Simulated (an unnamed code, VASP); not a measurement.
**Cross-check of ZrN between VASP and the unnamed code**

Wanted: the spread between two codes on one cell, functional and k mesh. The cell is taken from a series of runs on this material, whose earlier steps may have relaxed, scaled, displaced or heated it; both programs get it as it stands.

Calculated with the unnamed code; plane waves, with VASP 6.6.1 beside it; PBEsol.

## Step 1: Starting point

Symmetry: Fm-3m, No. 225, cubic system. The conventional cell has a = 4.554 Å, b = 4.554 Å, c = 4.554 Å, α = 90.00°, β = 90.00°, γ = 90.00°. Nearest to Zr lie 6 N at 2.28 Å. Nearest to N lie 6 Zr at 2.28 Å. Farther neighbours and most contacts between anions are not listed.

Structure file:

```cif
data_structure
_symmetry_space_group_name_H-M 'P 1'
_symmetry_Int_Tables_number 1
_cell_length_a 3.2200
_cell_length_b 3.2200
_cell_length_c 3.2200
_cell_angle_alpha 60.000
_cell_angle_beta 60.000
_cell_angle_gamma 60.000
_cell_volume 23.61
loop_
_atom_site_label
_atom_site_type_symbol
_atom_site_fract_x
_atom_site_fract_y
_atom_site_fract_z
_atom_site_occupancy
Zr1 Zr 0.50000 0.50000 0.50000 1
N2 N 0.00000 0.00000 0.00000 1
```

## Step 2: VASP: zone-centre phonons, PBEsol

Second derivatives magnify differences that forces hide, and they need a tight electronic threshold.

Lines of VASP's logs that name or quote its potential files are left out.

INCAR reads:

```
SYSTEM = ZrN
PREC = Accurate
ENCUT = 600
EDIFF = 1E-08
NELM = 120
ISMEAR = 1
SIGMA = 0.2
LREAL = .FALSE.
ALGO = Normal
GGA = PS
NBANDS = 14
LASPH = .TRUE.
LORBIT = 11
LWAVE = .FALSE.
LCHARG = .FALSE.
ISIF = 2
IBRION = 8
GGA_COMPAT = .FALSE.
KPAR = 2
```

POSCAR reads:

```
ZrN
1.0
    0.0000000000      2.2768754998      2.2768754998
    2.2768754998      0.0000000000      2.2768754998
    2.2768754998      2.2768754998      0.0000000000
Zr N
1 1
Direct
    0.5000000000      0.5000000000      0.5000000000
    0.0000000000      0.0000000000      0.0000000000
```

KPOINTS reads:

```
Automatic mesh
0
Gamma
20 20 20
0 0 0
```

PAW data sets: Zr_sv and N (PBE family, release 64).

The run is started by

```bash
$ mpirun -np 2 vasp_std
```

Numbers of over 12 decimals in the logs are rounded to 6 here.

Log:

```text
[banner, memory and clock lines left out]
running    2 mpi-ranks, on    1 nodes
 distrk:  each k-point on    1 cores,    2 groups
 distr:  one band on    1 cores,    1 groups

 POSCAR found type information on POSCAR ZrN
 POSCAR found :  2 types and       2 ions
|                                                                             |
|               ----> ADVICE to this user running VASP <----                  |
|                                                                             |
|     You enforced a specific xc type in the INCAR file but a different       |
|     [... a line on the potential file left out ...]
|     I HOPE YOU KNOW WHAT YOU ARE DOING!                                     |
|                                                                             |

 LDA part: xc-table for (Slater+PW92), standard interpolation
 POSCAR, INCAR and KPOINTS ok, starting setup
 FFT: planning ... GRIDC
 FFT: planning ... GRID_SOFT
 FFT: planning ... GRID
 WAVECAR not read
 entering main loop
       N       E                     dE             d eps       ncg     rms          rms(c)
DAV:   1     0.123155116422E+03    0.12316E+03   -0.98310E+03  7176   0.134E+03
DAV:   2    -0.173645880904E+02   -0.14052E+03   -0.13255E+03  9108   0.352E+02
DAV:   3    -0.246326921297E+02   -0.72681E+01   -0.72191E+01 11910   0.744E+01
DAV:   4    -0.247621130893E+02   -0.12942E+00   -0.12933E+00  8454   0.657E+00
DAV:   5    -0.247635799066E+02   -0.14668E-02   -0.14668E-02  9680   0.601E-01    0.233E+01
DAV:   6    -0.216918247040E+02    0.30718E+01   -0.81678E+00  8420   0.286E+01    0.899E+00
DAV:   7    -0.215875480722E+02    0.10428E+00   -0.65942E-01  8478   0.740E+00    0.733E+00
DAV:   8    -0.215691530775E+02    0.18395E-01   -0.27800E-01  8400   0.483E+00    0.365E+00
DAV:   9    -0.215543215878E+02    0.14831E-01   -0.69504E-02  8242   0.235E+00    0.118E+00
DAV:  10    -0.215537040935E+02    0.61749E-03   -0.20857E-03  8876   0.500E-01    0.370E-01
DAV:  11    -0.215536109147E+02    0.93179E-04   -0.50702E-04  8392   0.215E-01    0.628E-02
DAV:  12    -0.215536058614E+02    0.50533E-05   -0.11990E-05  8812   0.303E-02    0.522E-03
DAV:  13    -0.215536057283E+02    0.13312E-06   -0.29282E-07  9120   0.519E-03    0.158E-03
DAV:  14    -0.215536057180E+02    0.10335E-07   -0.13280E-08  6516   0.109E-03    0.408E-04
DAV:  15    -0.215536057263E+02   -0.83392E-08   -0.28668E-09  4250   0.647E-04
   1 F= -.21553606E+02 E0= -.21553490E+02  d E =-.345732E-03
 Linear response reoptimize wavefunctions to high precision
DAV:   1    -0.215536057248E+02    0.14929E-08   -0.43057E-10  5092   0.169E-04
DAV:   2    -0.215536057248E+02   -0.16826E-10   -0.49759E-11  4100   0.522E-05
 Linear response DOF=           2
 Linear response progress:
  Degree of freedom:   1/  2
       N       E                     dE             d eps       ncg     rms          rms(c)
RMM:   1    -0.674680407502E+00   -0.67468E+00    0.20926E+00 22587   0.136E+01
RMM:   2    -0.638052197853E+00    0.36628E-01   -0.12146E-01 28912   0.251E+00    0.171E-01
RMM:   3    -0.639418947927E+00   -0.13668E-02   -0.25985E-02 34321   0.765E-01    0.518E-02
RMM:   4    -0.640683090520E+00   -0.12641E-02   -0.52207E-03 41301   0.311E-01    0.311E-02
RMM:   5    -0.641045594492E+00   -0.36250E-03   -0.79669E-04 42081   0.125E-01    0.149E-02
RMM:   6    -0.641054880296E+00   -0.92858E-05   -0.15867E-04 42375   0.563E-02    0.299E-03
RMM:   7    -0.641033244477E+00    0.21636E-04   -0.35999E-05 44053   0.249E-02    0.114E-03
RMM:   8    -0.641024595111E+00    0.86494E-05    0.28600E-08 44244   0.121E-02    0.582E-04
RMM:   9    -0.641021834106E+00    0.27610E-05   -0.11533E-05 43443   0.655E-03    0.241E-04
RMM:  10    -0.641025021759E+00   -0.31877E-05   -0.18043E-05 45123   0.386E-03    0.292E-04
RMM:  11    -0.641025608510E+00   -0.58675E-06   -0.16702E-05 45675   0.241E-03    0.270E-04
RMM:  12    -0.641024464530E+00    0.11440E-05   -0.10046E-05 45879   0.167E-03    0.270E-04
 first order change of Fermi-energy   0.10899E-03
 force on displaced ion       1 direction 1 : -11.290   0.000   0.000
 Linear response progress:
  Degree of freedom:   2/  2
       N       E                     dE             d eps       ncg     rms          rms(c)
RMM:   1    -0.240904914924E+00   -0.24090E+00    0.25561E-02 40824   0.268E+00
RMM:   2    -0.228974064154E+00    0.11931E-01   -0.60862E-03 32970   0.556E-01    0.122E-01
RMM:   3    -0.230143419121E+00   -0.11694E-02   -0.22271E-03 35045   0.217E-01    0.631E-02
RMM:   4    -0.231475359216E+00   -0.13319E-02   -0.59249E-04 33414   0.139E-01    0.184E-02
RMM:   5    -0.231556976736E+00   -0.81618E-04   -0.18741E-04 39344   0.552E-02    0.443E-03
RMM:   6    -0.231575600785E+00   -0.18624E-04   -0.33129E-05 42241   0.199E-02    0.323E-03
RMM:   7    -0.231572119227E+00    0.34816E-05   -0.56659E-06 39346   0.984E-03    0.113E-03
RMM:   8    -0.231576961453E+00   -0.48422E-05   -0.42497E-06 42199   0.424E-03    0.612E-04
RMM:   9    -0.231579809625E+00   -0.28482E-05    0.28686E-06 42411   0.205E-03    0.203E-04
RMM:  10    -0.231579423285E+00    0.38634E-06   -0.15764E-06 42951   0.991E-04    0.621E-05
RMM:  11    -0.231579419295E+00    0.39902E-08   -0.11458E-07 43991   0.498E-04    0.135E-05
RMM:  12    -0.231579433450E+00   -0.14155E-07   -0.80462E-07 44152   0.254E-04    0.122E-05
RMM:  13    -0.231579443478E+00   -0.10028E-07   -0.29722E-07 44767   0.142E-04    0.738E-06
RMM:  14    -0.231579461192E+00   -0.17714E-07   -0.24552E-07 43817   0.874E-05    0.534E-06
RMM:  15    -0.231579460679E+00    0.51324E-09   -0.99271E-08 43203   0.603E-05    0.104E-06
 first order change of Fermi-energy  -0.27663E-04
 force on displaced ion       2 direction 1 : -11.304   0.000   0.000
 Linear response finished
```

OUTCAR, selected parts (step 2):

```text
ion  position               nearest neighbor table
   1  0.500  0.500  0.500-   2 2.28   2 2.28   2 2.28   2 2.28   2 2.28   2 2.28
   2  0.000  0.000  0.000-   1 2.28   1 2.28   1 2.28   1 2.28   1 2.28   1 2.28

  LATTYP: Found a face centered cubic cell.
 ALAT       =     4.5537509996

 Subroutine GETGRP returns: Found 48 space group operations
 (whereof 48 operations were pure point group operations)

The static configuration has the point symmetry O_h .

 Found    256 irreducible k-points:

   k-points           NKPTS =    256   k-points in BZ     NKDIM =    256   number of bands    NBANDS=     14

   dimension x,y,z NGX =    28 NGY =   28 NGZ =   28
   dimension x,y,z NGXF=    56 NGYF=   56 NGZF=   56

   ENCUT  =  600.0 eV  44.10 Ry    6.64 a.u.   6.43  6.43  6.43*2*pi/ulx,y,z

   NELECT =      17.0000    total number of electrons

 k-points in reciprocal lattice and weights: Automatic mesh
   0.00000000  0.00000000  0.00000000       0.000
   0.05000000  0.00000000  0.00000000       0.001
   0.10000000  0.00000000  0.00000000       0.001
   0.15000000  0.00000000  0.00000000       0.001
   0.20000000  0.00000000  0.00000000       0.001
   0.25000000  0.00000000  0.00000000       0.001
   0.30000000  0.00000000  0.00000000       0.001
   0.35000000  0.00000000  0.00000000       0.001
   0.40000000  0.00000000  0.00000000       0.001
[...]
-0.30000000  0.50000000  0.20000000       0.002
  -0.25000000  0.50000000  0.25000000       0.001

 average (electrostatic) potential at core
       1 -71.7852       2 -57.4013

  Total       -0.0022520     -0.0022520     -0.0022520      0.0000000     -0.0000000      0.0000000
  in kB       -0.1528401     -0.1528401     -0.1528401      0.0000000     -0.0000000      0.0000000
  external PRESSURE =      -0.1528401 kB  Pullay stress =       0.0000000 kB

  energy-cutoff  :      600.00
  volume of cell :       23.61
      direct lattice vectors                 reciprocal lattice vectors
     0.000000000  2.276875500  2.276875500    -0.219599183  0.219599183  0.219599183
     2.276875500  0.000000000  2.276875500     0.219599183 -0.219599183  0.219599183
     2.276875500  2.276875500  0.000000000     0.219599183  0.219599183 -0.219599183

 POSITION                                       TOTAL-FORCE (eV/Angst)
 -----------------------------------------------------------------------------------
      2.27688      2.27688      2.27688        -0.000000      0.000000      0.000000
      0.00000      0.00000      0.00000         0.000000     -0.000000     -0.000000
 -----------------------------------------------------------------------------------
    total drift:                                0.000000      0.000000      0.000000

 Eigenvectors and eigenvalues of the dynamical matrix
 ----------------------------------------------------

   1 f  =   15.085439 THz    94.784607 2PiTHz  503.196071 cm-1    62.388333 meV
             X         Y         Z           dx          dy          dz
      2.276875  2.276875  2.276875    -0.302816    0.203017    0.000000
      0.000000  0.000000  0.000000     0.773438   -0.518537    0.000000

   2 f  =   15.085439 THz    94.784607 2PiTHz  503.196071 cm-1    62.388333 meV
             X         Y         Z           dx          dy          dz
      2.276875  2.276875  2.276875     0.000000    0.000000   -0.364573
      0.000000  0.000000  0.000000     0.000000    0.000000    0.931175

   3 f  =   15.085439 THz    94.784607 2PiTHz  503.196071 cm-1    62.388333 meV
             X         Y         Z           dx          dy          dz
      2.276875  2.276875  2.276875    -0.203017   -0.302816    0.000000
      0.000000  0.000000  0.000000     0.518537    0.773438    0.000000

   4 f/i=    0.003209 THz     0.020163 2PiTHz    0.107041 cm-1     0.013271 meV
             X         Y         Z           dx          dy          dz
      2.276875  2.276875  2.276875     0.001324    0.245519   -0.898223
      0.000000  0.000000  0.000000     0.000518    0.096125   -0.351672

   5 f/i=    0.003209 THz     0.020163 2PiTHz    0.107041 cm-1     0.013271 meV
             X         Y         Z           dx          dy          dz
      2.276875  2.276875  2.276875     0.702855   -0.589452   -0.160084
      0.000000  0.000000  0.000000     0.275181   -0.230782   -0.062676

   6 f/i=    0.003209 THz     0.020163 2PiTHz    0.107041 cm-1     0.013271 meV
             X         Y         Z           dx          dy          dz
      2.276875  2.276875  2.276875    -0.610802   -0.677756   -0.186157
      0.000000  0.000000  0.000000    -0.239141   -0.265354   -0.072884

 ELASTIC MODULI CONTR FROM IONIC RELAXATION (kBar)
 Direction    XX          YY          ZZ          XY          YZ          ZX
 --------------------------------------------------------------------------------
 XX           0.0000      0.0000      0.0000      0.0000      0.0000      0.0000
 YY           0.0000      0.0000      0.0000      0.0000      0.0000      0.0000
 ZZ           0.0000      0.0000      0.0000      0.0000      0.0000      0.0000
 XY           0.0000      0.0000      0.0000      0.0000      0.0000      0.0000
 YZ           0.0000      0.0000      0.0000      0.0000      0.0000      0.0000
 ZX           0.0000      0.0000      0.0000      0.0000      0.0000      0.0000
 --------------------------------------------------------------------------------
```

## Step 3: unnamed code: zone-centre phonons, PBEsol

Unnamed-code runs on norm-conserving files, of PseudoDojo where its log says so.

The same cell, functional, mesh and smearing now go to the unnamed code, which takes its cutoff from its data sets.

input.yaml reads:

```yaml
crystal:
  lattice:
    - [0.0, 2.2768754998, 2.2768754998]
    - [2.2768754998, 0.0, 2.2768754998]
    - [2.2768754998, 2.2768754998, 0.0]
  atoms:
    - { symbol: Zr, position: [0.5, 0.5, 0.5] }
    - { symbol: "N", position: [0.0, 0.0, 0.0] }
kpoints:
  mp_grid: { grid: [20, 20, 20] }
hamiltonian:
  xc: pbesol
  pseudopotentials: { kind: nc, accuracy: standard }
scf:
  occupations: { method: methfessel_paxton, width: 0.2 }
output:
  eigenvalues: true
phonons:
  method: dfpt
```

The run is started by

```bash
$ dft run input.yaml --threads 4 --pin off --max-ram 7168MiB --backend cpu --events-out ev --progress --plain --runs-dir out
```

Log:

```text
Engine: dft, aarch64-unknown-linux-gnu
Pseudopotentials: kind: nc
Pseudopotential: Zr, nc, valence charge 12, recommended cutoff 897.975746 eV (normal), Zr.nc.paw (PseudoDojo's, or run here from an input of PseudoDojo's; its table is named by hamiltonian.pseudopotentials.accuracy)
Pseudopotential: N, nc, valence charge 5, recommended cutoff 1142.878222 eV (normal), N.nc.paw (PseudoDojo's, or run here from an input of PseudoDojo's; its table is named by hamiltonian.pseudopotentials.accuracy)
Functional definition: PBEsol
  exchange = pbesol_x
  correlation = pbesol_c
Crystal: 2 atoms, lattice volume = 23.607 Å³
Basis set: ecut = 1142.878222 eV, 2085 PW (Γ), exchange–correlation on 72×72×72 points (8 copies of the dense FFT grid, shifted against one another)
Bands: 13, of which v1, the nominal top of the filled ones, is band 9 counted from 1 (8 counted from 0)
Symmetry: 48 space group operations
k-points: 641 of 8000 (irreducible under 8 space group operations, time reversal used)
Non-local potential: Zr, projectors of the file, l = 0: 2, l = 1: 2, l = 2: 2
Non-local potential: N, projectors of the file, l = 0: 2, l = 1: 2
Initial density: superposition of atomic densities (chi_scale 0.1, normalization cell, long waves kept (reshape's long-wave potential 0.00 eV rms))
Initial wavefunctions: pseudopotential atomic-orbital guess
Functional: x = pbesol(κ = 0.804, μ = 0.123457), c = pbesol(β = 0.046)
SCF iter   1: F=—  HF=-1662.044190 eV  |F-HF|=—  |Δ(HF+E_count)|=         —  Δρ=4.00e-2  dr2=4.78e-1  ethr=3.10e-3  ⟨swp⟩=5.9  Hψ=51784  notcnv=0
preconditioner: auto → none  [metal: Δε(μ)=0.010 eV  Ē_g=19.080 eV  σ=0.200 eV  W_gap=0.04  n_scr=8 (ndim 8)  ℏωp=29.6 eV  f_vac=0.000  D(μ)=0.70/eV (n_scr^D=0)  sad-step TF]
SCF iter   2: F=—  HF=-1661.951525 eV  |F-HF|=—  |Δ(HF+E_count)|=   9.27e-2  S|Δr|=    0.00e0  Δρ=2.13e-2  dr2=6.23e-2  ethr=2.81e-3  ⟨swp⟩=1.3  Hψ=13675  notcnv=0  defer=65
SCF iter   3: F=—  HF=-1661.944403 eV  |F-HF|=—  |Δ(HF+E_count)|=   7.12e-3  S|Δr|=    0.00e0  Δρ=7.53e-3  dr2=1.65e-2  ethr=3.66e-4  ⟨swp⟩=1.1  Hψ=8509  notcnv=0  defer=65
SCF iter   4: F=—  HF=-1661.941219 eV  |F-HF|=—  |Δ(HF+E_count)|=   3.18e-3  S|Δr|=    0.00e0  Δρ=9.21e-4  dr2=1.22e-4  ethr=9.72e-5  ⟨swp⟩=2.1  Hψ=10712  notcnv=0  defer=65
SCF iter   5: F=—  HF=-1661.941195 eV  |F-HF|=—  |Δ(HF+E_count)|=   2.43e-5  S|Δr|=    0.00e0  Δρ=1.35e-4  dr2=1.90e-6  ethr=7.15e-7  ⟨swp⟩=2.3  Hψ=12652  notcnv=0  defer=65
SCF iter   6: F=—  HF=-1661.941193 eV  |F-HF|=—  |Δ(HF+E_count)|=   2.07e-6  S|Δr|=    0.00e0  Δρ=5.63e-5  dr2=3.75e-7  ethr=1.12e-8  ⟨swp⟩=2.3  Hψ=13689  notcnv=0  defer=65
SCF iter   7: F=—  HF=-1661.941193 eV  |F-HF|=—  |Δ(HF+E_count)|=   8.49e-8  S|Δr|=    0.00e0  Δρ=3.11e-6  dr2=8.13e-10  ethr=2.20e-9  ⟨swp⟩=2.4  Hψ=11139  notcnv=0  defer=65
SCF iter   8: F=—  HF=-1661.941193 eV  |F-HF|=—  |Δ(HF+E_count)|=  4.58e-10  S|Δr|=    0.00e0  Δρ=6.11e-7  dr2=1.91e-11  ethr=4.78e-12  ⟨swp⟩=2.5  Hψ=14849  notcnv=0  defer=65
SCF iter   9: F=-1661.941193 eV  HF=-1661.941193 eV  |F-HF|=4.55e-13  |Δ(HF+E_count)|=    0.00e0  S|Δr|=    0.00e0  Δρ=8.59e-8  dr2=1.00e-12  ethr=1.00e-12  ⟨swp⟩=8.1  Hψ=47425  notcnv=0
SCF 1 converged in 9 iterations: F = -1661.941193 eV  dr2 = 1.00e-12
DFPT response loops at Γ: preconditioner auto → Kerker (q_TF=auto, 2.583 Å⁻¹) (partly filled bands, converged f_vac=0.000); β = 1.00, the filter's whole step (`scf.mixing.beta` (0.50) is not read by the response loops under this deck's `scf.mixing.preconditioner`; to damp them name `kerker` or `kerker_dos`, under which they read `scf.mixing.beta`, and type it under 1.00, their step now; both keys bind the ground state too); Broyden in place of MSR1
SCF converged after 9 iterations
Stability not checked: this state was not tested for a lower state beside it, because cold or Methfessel-Paxton smearing, or corrected tetrahedra, fill the levels in a way that the test cannot read (fill_not_monotonic; see scf.lower_state_search)
Free energy (F): -1661.941193 eV
Harris-Foulkes:  -1661.941193 eV  (|F-HF|=4.55e-13)
Internal energy: -1661.940851 eV  (E = F + TS)
E sigma→0 (E₀):  -1661.941107 eV
Entropy (-TS):   -0.000341 eV (-0.171 meV/atom)
Fermi energy:    18.059990 eV
Step filling:    the computed levels leave a gap of 0.0000 eV = 0.0 smearing widths at the electron count; against every level under it full and every level over it empty, smearing changes F+E_penalty+E_count by -0.570 meV and its σ→0 estimate by -0.484 meV
--- Per-component energies (eV) ---
  E_band       = -19.193369
  E_kinetic    = 585.605677
  E_local      = -752.827599  (includes V_loc(G=0)·N_el)
  E_nonlocal   = 116.836549
  E_hartree    = 175.934786
  E_xc         = -355.653333
  E_vxc        = -320.677558  (∫ρ·V_xc dr)
  E_ewald      = -1431.836931
  E_smearing   = -0.000341  (= −TS)
  E_closure    = -0.000000  (closes the sum)
  Σ components = -1661.941193   (vs F -1661.941193, Δ=0.00e0)
--- Band table (eV; the first three rows and the last of 641) ---
  k-point 0: bands = [... 5 lower, 15.3710, 15.3710, 15.3710, 17.6061, 17.6061, 17.6061, 19.6577, 19.6577]
  k-point 1: bands = [... 5 lower, 15.1350, 15.2079, 15.2079, 17.6890, 17.6890, 17.6953, 19.8579, 19.8579]
  k-point 2: bands = [... 5 lower, 14.5599, 14.8090, 14.8090, 17.8816, 17.9083, 17.9083, 20.3933, 20.3933]
  k-point 640: bands = [... 5 lower, 12.5093, 13.2583, 13.2583, 19.0833, 19.0833, 22.7531, 22.8750, 24.1499]
--- Phonons (Γ-DFPT): 2 representative perturbations + reference, on 641 of 8000 k-points (Σ response iterations 6) ---
  k mesh reduced under 8 symmetry operations, with k and −k counted as one. Each operation leaves every solved perturbation unchanged. A smaller set is not used because it would not reduce the number of displacements times k-points to solve
  ASR residual: 1.132e-4 → 0.000e0 eV/Å²; symmetrization residual: 3.966e-6 eV/Å²
  ASR residual per site (eV/Å²): 1.13e-4 6.67e-6
  Γ frequencies (cm⁻¹): 0.00 0.00 0.00 500.57 500.57 500.57
  non-analytic LO–TO correction: not included (Born effective charges unavailable; polar crystals: no LO–TO splitting at Γ)
```

The job ended after 34 s (4 threads of Arm Neoverse V2, shared host; peak memory 1.9 GiB).

Reading the cycles: dr2 is the Hartree energy of the density residual (eV), the measure of convergence; HF is the Harris–Foulkes estimate of the energy, which meets the free energy F at convergence.

## Step 4: Side by side

Known differences besides the potentials themselves: the cutoff is 1142.88 eV in the unnamed code and 600 eV in VASP. Total energies have different zeros and are not compared.

The two programs side by side:

| quantity | unnamed code | VASP | difference |
| --- | --- | --- | --- |
| optical mode 1 to 3 (cm⁻¹) | 500.6 | 503.2 | -0.52 % |

Modes are paired by rising frequency, not by their patterns, so a pair may set unlike modes beside each other; they are those without the splitting of longitudinal modes.

## Step 5: Results

```yaml
r_m_s_difference_of_the_optical_zone_centre_modes_each_program_s_sorted_by_frequency_zone_centre_phonons_pbesol: 2.6 cm⁻¹
difference_in_optical_mode_1_to_3_zone_centre_phonons_pbesol: -0.5 %
```

What this shows: The r.m.s. difference of the optical zone-centre modes, each program's sorted by frequency is 2.6 cm⁻¹ (zone-centre phonons, PBEsol). Among the rows given in per cent, the largest difference of the zone-centre phonons, PBEsol pair is in optical mode 1 to 3, -0.5 %. Such differences can come from data sets, numerical settings and the points named under the comparisons, not from the functional's error against experiment.

[Lines on the potential files, build, host, timing and source positions are cut from VASP's logs without a mark.]

[Logs are printed without paths, hosts, clocks, repeated set-up lines and the standing remarks that a program may print on its own settings, such as how far it seeks lower states.]

[Hosts, paths, dates, database ids (printed as entryN), source tags and the programs' standing remarks are cut or masked in the printed files.]

[VASP runs that did not converge can be left out without a line of their own.]
